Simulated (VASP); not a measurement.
## How U changes Ni3Se4 (Wilkmanite)

Wanted: how far the results for Ni3Se4 (Wilkmanite) hang on the Hubbard correction. The start is a cell from a database of measured crystal structures.

Program: VASP 6.6.1. Level of theory: PBEsol, spin-polarised from a ferromagnetic start; plane waves and PAW (Se, Ni), in the first sound run; inputs show where later runs differ. Results are calculated unless marked as measured.

### Step 1. The structure

Symmetry: C2/m, No. 12, monoclinic system. Conventional cell: a = 12.142 Å, b = 3.633 Å, c = 6.190 Å, α = 90.00°, β = 120.61°, γ = 90.00°. Nearest to Se lie 5 Ni at 2.44 to 2.47 Å. Nearest to Se lie 4 Ni at 2.44 to 2.47 Å. Nearest to Ni lie 6 Se at 2.44 to 2.47 Å and 1 Ni at 2.61 Å. Nearest to Ni lie 6 Se at 2.44 to 2.46 Å and 2 Ni at 2.61 Å. Farther neighbours and most contacts between anions are not listed.

### Step 2. Series over U, start order fm, U 0

U penalises partly filled orbitals; repeating the run over U shows how far moments and gap depend on it.

File INCAR:

```
SYSTEM = Ni3Se4
PREC = Normal
ENCUT = 350
EDIFF = 1E-06
NELM = 150
ISMEAR = 0
SIGMA = 0.05
LREAL = .FALSE.
ALGO = Normal
GGA = PS
NBANDS = 38
ISPIN = 2
MAGMOM = 0 0 0 0 1 1 1
LASPH = .TRUE.
LMAXMIX = 4
LORBIT = 11
LWAVE = .FALSE.
LCHARG = .FALSE.
KPAR = 2
AMIX = 0.2
BMIX = 1E-04
AMIX_MAG = 0.8
BMIX_MAG = 1E-04
NEDOS = 1200
```

File POSCAR:

```
Ni3Se4
1.0
    6.0708910180     -1.8165000000      0.0000000000
    6.0708910180      1.8165000000      0.0000000000
   -3.1519490422      0.0000000000      5.3277952984
Se Ni
4 3
Direct
    0.6246700000      0.6246700000      0.2913400000
    0.3753300000      0.3753300000      0.7086600000
    0.1246700000      0.1246700000      0.7913400000
    0.8753300000      0.8753300000      0.2086600000
    0.2500000000      0.2500000000      0.2500000000
    0.7500000000      0.7500000000      0.7500000000
    0.0000000000      0.0000000000      0.0000000000
```

File KPOINTS:

```
Automatic mesh
0
Gamma
5 5 3
0 0 0
```

PAW data sets: Se and Ni (PBE family, release 64).

The run is started by

```bash
mpirun -np 2 vasp_std
```

What it wrote:

```text
[banner, memory and clock lines left out]
running    2 mpi-ranks, on    1 nodes
 distrk:  each k-point on    1 cores,    2 groups
 distr:  one band on    1 cores,    1 groups

 POSCAR found type information on POSCAR SeNi
 POSCAR found :  2 types and       7 ions
|                                                                             |
|               ----> ADVICE to this user running VASP <----                  |
|                                                                             |
|     You enforced a specific xc type in the INCAR file but a different       |
|     [... a line on the potential file left out ...]
|     I HOPE YOU KNOW WHAT YOU ARE DOING!                                     |
|                                                                             |

 LDA part: xc-table for (Slater+PW92), standard interpolation
 POSCAR, INCAR and KPOINTS ok, starting setup
 FFT: planning ... GRIDC
 FFT: planning ... GRID_SOFT
 FFT: planning ... GRID
 WAVECAR not read
 entering main loop
       N       E                     dE             d eps       ncg     rms          rms(c)
DAV:   1     0.348060819209E+03    0.34806E+03   -0.17685E+04  3648   0.110E+03
DAV:   2    -0.316410264482E+01   -0.35122E+03   -0.33515E+03  3774   0.293E+02
DAV:   3    -0.382119861586E+02   -0.35048E+02   -0.33685E+02  4302   0.103E+02
DAV:   4    -0.394474839643E+02   -0.12355E+01   -0.12279E+01  4322   0.199E+01
DAV:   5    -0.394752195312E+02   -0.27736E-01   -0.27725E-01  4708   0.297E+00    0.221E+01
DAV:   6    -0.381538341432E+02    0.13214E+01   -0.25052E+01  4706   0.737E+01    0.189E+01
DAV:   7    -0.359446265696E+02    0.22092E+01   -0.58820E+00  4486   0.439E+01    0.925E+00
DAV:   8    -0.363590709814E+02   -0.41444E+00   -0.28838E+00  5378   0.268E+01    0.110E+01
DAV:   9    -0.359784839472E+02    0.38059E+00   -0.33042E+00  5576   0.233E+01    0.488E+00
DAV:  10    -0.358876081718E+02    0.90876E-01   -0.29621E-01  5106   0.809E+00    0.172E+00
DAV:  11    -0.358892044095E+02   -0.15962E-02   -0.44496E-02  4696   0.198E+00    0.811E-01
DAV:  12    -0.358874249958E+02    0.17794E-02   -0.75735E-03  5178   0.847E-01    0.343E-01
DAV:  13    -0.358872821241E+02    0.14287E-03   -0.26436E-03  5420   0.380E-01    0.161E-01
DAV:  14    -0.358872536325E+02    0.28492E-04   -0.79135E-04  5672   0.261E-01    0.540E-02
DAV:  15    -0.358872842965E+02   -0.30664E-04   -0.18607E-04  4706   0.112E-01    0.264E-02
DAV:  16    -0.358872836013E+02    0.69522E-06   -0.21808E-05  4328   0.393E-02    0.167E-02
DAV:  17    -0.358872854346E+02   -0.18333E-05   -0.59105E-06  4124   0.240E-02    0.106E-02
DAV:  18    -0.358872869459E+02   -0.15113E-05   -0.13522E-06  2346   0.148E-02    0.923E-03
DAV:  19    -0.358872885669E+02   -0.16210E-05   -0.36333E-06  2274   0.223E-02    0.794E-03
DAV:  20    -0.358872908147E+02   -0.22478E-05   -0.13761E-05  4380   0.402E-02    0.679E-03
DAV:  21    -0.358872929440E+02   -0.21293E-05   -0.90783E-06  3816   0.334E-02    0.617E-03
DAV:  22    -0.358872946025E+02   -0.16585E-05   -0.18754E-05  3908   0.516E-02    0.557E-03
DAV:  23    -0.358872953782E+02   -0.77567E-06   -0.35069E-05  5136   0.698E-02    0.564E-03
DAV:  24    -0.358872967466E+02   -0.13684E-05   -0.32424E-05  5118   0.655E-02    0.542E-03
DAV:  25    -0.358873000985E+02   -0.33519E-05   -0.46174E-06  3302   0.182E-02    0.323E-03
DAV:  26    -0.358873006140E+02   -0.51553E-06   -0.36856E-07  1998   0.551E-03
   1 F= -.35887301E+02 E0= -.35882108E+02  d E =-.103859E-01  mag=    -0.0255
```

The job ended after 75 s (2 MPI ranks of Intel Xeon Platinum 8488C (Sapphire Rapids), shared host; peak memory 0.45 GiB).

Lines that name or quote the potential files are left out of all logs, and their timing lines are given in words.

From OUTCAR (step 2):

```text
ion  position               nearest neighbor table
   1  0.625  0.625  0.291-   6 2.44   7 2.46   7 2.46   5 2.47   5 2.47
   2  0.375  0.375  0.709-   5 2.44   7 2.46   7 2.46   6 2.47   6 2.47
   3  0.125  0.125  0.791-   7 2.44   5 2.44   6 2.47   6 2.47
   4  0.875  0.875  0.209-   7 2.44   6 2.44   5 2.47   5 2.47
   5  0.250  0.250  0.250-   2 2.44   3 2.44   4 2.47   4 2.47   1 2.47   1 2.47   7 2.61
   6  0.750  0.750  0.750-   1 2.44   4 2.44   2 2.47   2 2.47   3 2.47   3 2.47   7 2.61
   7  0.000  0.000  0.000-   3 2.44   4 2.44   1 2.46   1 2.46   2 2.46   2 2.46   5 2.61   6 2.61

  LATTYP: Found a base centered monoclinic cell.
 ALAT       =    12.1417820360
 B/A-ratio  =     0.2992147272
 C/A-ratio  =     0.5098370224
 COS(beta)  =    -0.5091730235

 Subroutine GETGRP returns: Found  4 space group operations
 (whereof  4 operations were pure point group operations)

The static configuration has the point symmetry C_2h.

 Found     24 irreducible k-points:

   k-points           NKPTS =     24   k-points in BZ     NKDIM =     24   number of bands    NBANDS=     38

   dimension x,y,z NGX =    30 NGY =   30 NGZ =   28
   dimension x,y,z NGXF=    60 NGYF=   60 NGZF=   56

   ENCUT  =  350.0 eV  25.72 Ry    5.07 a.u.   9.67  9.67  9.44*2*pi/ulx,y,z

   NELECT =      54.0000    total number of electrons

 k-points in reciprocal lattice and weights: Automatic mesh
   0.00000000  0.00000000  0.00000000       0.013
   0.20000000  0.00000000  0.00000000       0.053
   0.40000000  0.00000000  0.00000000       0.053
   0.20000000  0.20000000  0.00000000       0.027
   0.40000000  0.20000000 -0.00000000       0.053
  -0.40000000  0.20000000  0.00000000       0.053
  -0.20000000  0.20000000  0.00000000       0.027
   0.40000000  0.40000000  0.00000000       0.027
  -0.40000000  0.40000000  0.00000000       0.027
[...]
-0.20000000 -0.40000000  0.33333333       0.053
  -0.20000000 -0.20000000  0.33333333       0.027

 average (electrostatic) potential at core
       1 -52.6085       2 -52.6085       3 -52.4737       4 -52.4737       5 -85.0515
       6 -85.0515       7 -84.9742

 E-fermi :   6.3016

 spin component 1
 k-point     1 :       0.0000    0.0000    0.0000
  band No.  band energies     occupation
    ...
     22       5.4571      1.00000
     23       5.5304      1.00000
     24       5.5487      1.00000
     25       5.7472      1.00000
     26       6.1180      1.00000
     27       6.4758      0.00000
     28       6.8615      0.00000
     29       7.0906      0.00000
     30       7.7110      0.00000
     31       7.8162      0.00000
    ...

 k-point     2 :       0.2000    0.0000    0.0000
  band No.  band energies     occupation
    ...
     22       4.7863      1.00000
     23       4.9051      1.00000
     24       5.2022      1.00000
     25       5.5022      1.00000
     26       5.6260      1.00000
     27       6.6341      0.00000
     28       6.9838      0.00000
     29       7.2077      0.00000
     30       7.5929      0.00000
     31       7.9300      0.00000
    ...

 k-point     3 :       0.4000    0.0000    0.0000
  band No.  band energies     occupation
    ...
     24       5.0074      1.00000
     25       5.1365      1.00000
     26       5.3659      1.00000
     27       5.9032      1.00000
     28       6.2813      0.71677
     29       6.9977      0.00000
     30       7.1546      0.00000
     31       7.8103      0.00000
     32      11.3469      0.00000
     33      11.7704      0.00000
    ...

 k-point     4 :       0.2000    0.2000    0.0000
  band No.  band energies     occupation
    ...
     23       4.9821      1.00000
     24       5.6017      1.00000
     25       6.0837      1.00000
     26       6.1672      0.99993
     27       6.2971      0.54987
     28       6.9143      0.00000
     29       7.0719      0.00000
     30       7.7320      0.00000
     31       7.8135      0.00000
     32       9.7681      0.00000
    ...

 k-point     5 :       0.4000    0.2000   -0.0000
  band No.  band energies     occupation
    ...
     23       5.0369      1.00000
     24       5.4954      1.00000
     25       5.5511      1.00000
     26       5.8944      1.00000
     27       5.9867      1.00000
     28       6.3947      0.00423
     29       6.6089      0.00000
     30       7.2034      0.00000
     31       7.4954      0.00000
     32      10.7840      0.00000
    ...

 k-point     6 :      -0.4000    0.2000    0.0000
  band No.  band energies     occupation
    ...
     24       4.9619      1.00000
     25       5.1798      1.00000
     26       5.3028      1.00000
     27       5.7770      1.00000
     28       5.9773      1.00000
     29       6.3165      0.33584
     30       6.7976      0.00000
     31       7.5707      0.00000
     32      10.0470      0.00000
     33      12.1702      0.00000
    ...

  Total       -4.1371727     -2.5036667     -3.4547198      0.0000000      0.0000000     -0.2834951
  in kB      -56.4090604    -34.1367153    -47.1040277      0.0000000      0.0000000     -3.8653673
  external PRESSURE =     -45.8832678 kB  Pullay stress =       0.0000000 kB

  energy-cutoff  :      350.00
  volume of cell :      117.51
      direct lattice vectors                 reciprocal lattice vectors
     6.070891018 -1.816500000  0.000000000     0.082360233 -0.275254611  0.048724706
     6.070891018  1.816500000  0.000000000     0.082360233  0.275254611  0.048724706
    -3.151949042  0.000000000  5.327795298     0.000000000  0.000000000  0.187694899

 POSITION                                       TOTAL-FORCE (eV/Angst)
 -----------------------------------------------------------------------------------
      6.66632      0.00000      1.55220         0.351980     -0.000000      0.420874
      2.32351      0.00000      3.77560        -0.351980     -0.000000     -0.420874
     -0.98055      0.00000      4.21610         0.502400     -0.000000     -0.028044
      9.97038      0.00000      1.11170        -0.502400     -0.000000      0.028044
      2.24746      0.00000      1.33195         0.743123     -0.000000     -0.366491
      6.74237      0.00000      3.99585        -0.743123     -0.000000      0.366491
      0.00000      0.00000      0.00000         0.000000      0.000000     -0.000000
 -----------------------------------------------------------------------------------
    total drift:                                0.000000      0.000000      0.000000

  FREE ENERGIE OF THE ION-ELECTRON SYSTEM (eV)
  ---------------------------------------------------
  free  energy   TOTEN  =       -35.8873006140 eV

  energy  without entropy=      -35.8769147340  energy(sigma->0) =      -35.88210767

 total charge
# of ion       s       p       d       tot
------------------------------------------
    1        1.481   2.233   0.073   3.788
    2        1.481   2.233   0.073   3.788
    3        1.490   2.202   0.061   3.752
    4        1.490   2.202   0.061   3.752
    5        0.415   0.476   8.371   9.262
    6        0.415   0.476   8.371   9.262
    7        0.406   0.468   8.430   9.304
--------------------------------------------------
tot          7.178  10.290  25.439  42.907

 magnetization (x)
# of ion       s       p       d       tot
------------------------------------------
    1       -0.000  -0.001  -0.000  -0.001
    2       -0.000  -0.001  -0.000  -0.001
    3       -0.000  -0.001  -0.000  -0.001
    4       -0.000  -0.001  -0.000  -0.001
    5       -0.000  -0.000  -0.008  -0.008
    6       -0.000  -0.000  -0.008  -0.008
    7       -0.000  -0.000  -0.001  -0.001
--------------------------------------------------
tot         -0.001  -0.004  -0.016  -0.021

[... 6 further parts left out ...]
```

The k-mesh is coarse for a metal. The PAW data sets were made with PBE, which is usual practice but a small mismatch for other functionals.

This step gave:

- electronic cycles: 26
- electrons: 54
- free energy (TOTEN): -35.89 eV
- energy at zero smearing: -35.88 eV
- Fermi energy: 6.302 eV
- moment of the cell, from the last line of the log: -0.0255 μB
- metallic: yes

Spin moment in the PAW sphere by atom:

| atom | spin moment in the PAW sphere (μB) |
| --- | --- |
| Se1 | -0.0010 |
| Se2 | -0.0010 |
| Se3 | -0.0010 |
| Se4 | -0.0010 |
| Ni5 | -0.0080 |
| Ni6 | -0.0080 |
| Ni7 | -0.0010 |

Force by atom:

| atom | x (eV/Å) | y (eV/Å) | z (eV/Å) | size |
| --- | --- | --- | --- | --- |
| Se1 | 0.352 | 0.000 | 0.421 | 0.549 |
| Se2 | -0.352 | 0.000 | -0.421 | 0.549 |
| Se3 | 0.502 | 0.000 | -0.028 | 0.503 |
| Se4 | -0.502 | 0.000 | 0.028 | 0.503 |
| Ni5 | 0.743 | 0.000 | -0.366 | 0.829 |
| Ni6 | -0.743 | 0.000 | 0.366 | 0.829 |
| Ni7 | 0.000 | 0.000 | 0.000 | 0.000 |

Energy at zero smearing: -35.88211 eV.

[end of part 1 of 3]

[Lines on the potential files, build, host, timing and source positions are cut from VASP's logs without a mark.]

[Logs are printed without paths, hosts, clocks, repeated set-up lines and the standing remarks that a program may print on its own settings, such as how far it seeks lower states.]

[Hosts, paths, dates, database ids (printed as entryN), source tags and the programs' standing remarks are cut or masked in the printed files.]

[Runs that stopped without an error message from VASP are left out.]

[In band tables of VASP the shares of atoms and orbitals are scaled to a sum of 1 inside the atoms' spheres.]
